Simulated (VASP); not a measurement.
# What goes wrong when the modes of CaF2 (Fluorite) are computed with a bad input, part 3 of 3

Aim: see how common mistakes in a phonon run show up, on CaF2 (Fluorite). The starting structure is a measured crystal structure from the Crystallography Open Database.

VASP 6.6.1.

Results so far: reference T2g 339.5 cm⁻¹; finite displacements, else as the reference T2g 339.4 cm⁻¹; a displacement typed far too large T2g 339.4 cm⁻¹; a loose electronic threshold T2g 354.6 cm⁻¹; one-sided displacements T2g 339.3 cm⁻¹.

## Step 7: Modes with a structure that was not relaxed

Level of this step: LDA; plane waves and PAW (Ca_sv, F) (VASP).

A slip made on purpose: a structure that was not relaxed. Against step 2 the input has another starting structure (also changed: NELM).

INCAR reads:

```
SYSTEM = CaF2
PREC = Accurate
ENCUT = 520
EDIFF = 1E-08
NELM = 60
ISMEAR = 0
SIGMA = 0.03
LREAL = .FALSE.
ALGO = Normal
GGA = CA
NBANDS = 18
LORBIT = 11
LWAVE = .FALSE.
LCHARG = .FALSE.
KPAR = 2
IBRION = 8
LEPSILON = .TRUE.
ISIF = 2
```

POSCAR reads:

```
CaF2
1.0
    0.0000000000      2.7310000000      2.7310000000
    2.7310000000      0.0000000000      2.7310000000
    2.7310000000      2.7310000000      0.0000000000
Ca F
1 2
Direct
    0.0000000000      0.0000000000      0.0000000000
    0.7500000000      0.7500000000      0.7500000000
    0.2500000000      0.2500000000      0.2500000000
```

KPOINTS reads:

```
Automatic mesh
0
Gamma
8 8 8
0 0 0
```

Potentials, in the order of the species: Ca_sv and F (LDA family, release 64).

Started as:

```bash
$ mpirun -np 2 vasp_std
```

Log:

```text
[... set-up lines as in an earlier step ...]
 entering main loop
       N       E                     dE             d eps       ncg     rms          rms(c)
DAV:   1     0.215394908407E+03    0.21539E+03   -0.13717E+04  1044   0.135E+03
DAV:   2    -0.914605234197E+01   -0.22454E+03   -0.21904E+03  1280   0.358E+02
DAV:   3    -0.198660435395E+02   -0.10720E+02   -0.10678E+02  1158   0.841E+01
DAV:   4    -0.202362616910E+02   -0.37022E+00   -0.36996E+00  1680   0.125E+01
[...]
DAV:  13    -0.189578549109E+02   -0.33745E-07   -0.11929E-06  1150   0.107E-02    0.241E-03
DAV:  14    -0.189578548157E+02    0.95135E-07   -0.49983E-07  1136   0.519E-03    0.175E-04
DAV:  15    -0.189578548170E+02   -0.12769E-08   -0.11262E-08   848   0.113E-03
   1 F= -.18957855E+02 E0= -.18957855E+02  d E =-.269047E-14
 Linear response reoptimize wavefunctions to high precision
DAV:   1    -0.189578548172E+02   -0.17599E-09   -0.29726E-09   968   0.405E-04
DAV:   2    -0.189578548172E+02   -0.90949E-12   -0.20020E-10   562   0.113E-04
 Linear response G [H, r] |phi>, progress :
  Direction:   1
[...]
RMM:  27    -0.407222513022E+00   -0.26849E-07    0.16503E-07  4073   0.564E-05    0.104E-05
 first order change of Fermi-energy  -0.18771E-04
 force on displaced ion       1 direction 1 :  -3.885   0.000   0.000
 Born effective charge ion    1 direction 1 :   2.361   0.000   0.000
 Linear response progress:
  Degree of freedom:   2/  2
       N       E                     dE             d eps       ncg     rms          rms(c)
RMM:   1    -0.534272911940E+00   -0.53427E+00    0.50772E-01  6683   0.447E+00
RMM:   2    -0.523025696999E+00    0.11247E-01   -0.15881E-02  5693   0.930E-01    0.843E-02
RMM:   3    -0.524264987201E+00   -0.12393E-02   -0.14089E-03  6884   0.203E-01    0.443E-02
RMM:   4    -0.525859787170E+00   -0.15948E-02   -0.62978E-04  6695   0.128E-01    0.997E-03
[...]
RMM:  15    -0.525955926422E+00   -0.34882E-07   -0.28490E-08  8770   0.222E-05    0.122E-06
RMM:  16    -0.525955908494E+00    0.17928E-07    0.25057E-08  8498   0.112E-05    0.119E-06
RMM:  17    -0.525955910858E+00   -0.23643E-08   -0.76315E-09  8169   0.576E-06    0.700E-07
 first order change of Fermi-energy   0.40123E-04
 force on displaced ion       2 direction 1 :  -4.140   0.000   0.000
 Born effective charge ion    2 direction 1 :  -1.181   0.000   0.000
 Born effective charges drift removed
 Linear response finished
```

Elapsed: 6.9 min, on 2 MPI ranks of Intel Xeon Platinum 8488C (Sapphire Rapids), shared host; peak memory 0.74 GiB; 14 min of CPU time.

From OUTCAR (step 7):

```text
  Total       -1.5415452     -1.5415452     -1.5415452      0.0000000      0.0000000      0.0000000
  in kB      -60.6277913    -60.6277913    -60.6277913      0.0000000      0.0000000      0.0000000
  external PRESSURE =     -60.6277913 kB  Pullay stress =       0.0000000 kB

 POSITION                                       TOTAL-FORCE (eV/Angst)
 -----------------------------------------------------------------------------------
      0.00000      0.00000      0.00000         0.000000      0.000000     -0.000000
      4.09650      4.09650      4.09650        -0.000000     -0.000000     -0.000000
      1.36550      1.36550      1.36550         0.000000      0.000000      0.000000
 -----------------------------------------------------------------------------------
    total drift:                                0.000000     -0.000000      0.000000

 MACROSCOPIC STATIC DIELECTRIC TENSOR (including local field effects in DFT)
 ------------------------------------------------------
           2.313266    -0.000000     0.000000
           0.000000     2.313266     0.000000
          -0.000000    -0.000000     2.313266
 ------------------------------------------------------

 MACROSCOPIC STATIC DIELECTRIC TENSOR IONIC CONTRIBUTION
 ------------------------------------------------------
           6.385488     0.000000     0.000000
           0.000000     6.385488     0.000000
           0.000000     0.000000     6.385488
 ------------------------------------------------------

[... 1 part as in an earlier step ...]

[... 1 further part left out ...]
```

With a structure that was not relaxed the modes are T2g 301.4, T1u 232.4 cm⁻¹; the largest shift is -49.6 cm⁻¹, in T1u, from the reference.

## Step 8: All runs side by side

```
                                        run    T2g    T1u                method  core minutes
                                  reference  339.5  282.0   perturbation theory          10.7
finite displacements, else as the reference  339.4  281.9  finite displacements           2.9
         a displacement typed far too large  339.4  281.9  finite displacements          2.67
               a loose electronic threshold  354.6  292.1  finite displacements          1.37
                    one-sided displacements  339.3  281.8  finite displacements          1.53
           a structure that was not relaxed  301.4  232.4   perturbation theory          13.8
```

Modes are in cm⁻¹, degenerate ones as one, matched between runs by symmetry and order. A number in brackets counts the listed modes of one symmetry from the lowest. The symmetry labels come from an automatic analysis and can be wrong where levels nearly coincide. Core minutes are wall time times ranks of the run shown, on a shared host.

## Step 9: Results

```json
{"T2g, reference": "339.5 cm⁻¹", "T1u, reference": "282.0 cm⁻¹", "T2g, finite displacements, else as the reference": "339.4 cm⁻¹", "T1u, finite displacements, else as the reference": "281.9 cm⁻¹", "T2g, a displacement typed far too large": "339.4 cm⁻¹", "T1u, a displacement typed far too large": "281.9 cm⁻¹", "T2g, a loose electronic threshold": "354.6 cm⁻¹", "T1u, a loose electronic threshold": "292.1 cm⁻¹", "T2g, one-sided displacements": "339.3 cm⁻¹", "T1u, one-sided displacements": "281.8 cm⁻¹", "T2g, a structure that was not relaxed": "301.4 cm⁻¹", "T1u, a structure that was not relaxed": "232.4 cm⁻¹"}
```

In words: Finished, but with signs in the output that stand out against the reference: a loose electronic threshold, with modes off by up to +15 cm⁻¹, in T2g (signs: a pressure of -0.1 GPa on the undisplaced cell and a translation at -15 cm⁻¹ instead of zero); a structure that was not relaxed, with modes off by up to -50 cm⁻¹, in T1u (signs: a pressure of -6.1 GPa on the undisplaced cell). Little came of one-sided displacements in this material. The displacement typed far too large never took effect: VASP put its default in its place. Runs with finite displacements are held against the sound run of that kind. The dielectric constants and Born charges in the logs aren't compared here; at a small gap they can be far off, and in a run without a gap they mean nothing. The frequencies are harmonic, and the splitting of polar modes by their long-range field is left out. Further runs on this material are not shown.

[Lines on the potential files, build, host, timing and source positions are cut from VASP's logs without a mark.]

[Logs are printed without paths, hosts, clocks, repeated set-up lines and the standing remarks that a program may print on its own settings, such as how far it seeks lower states.]

[Hosts, paths, dates, database ids (printed as entryN), source tags and the programs' standing remarks are cut or masked in the printed files.]
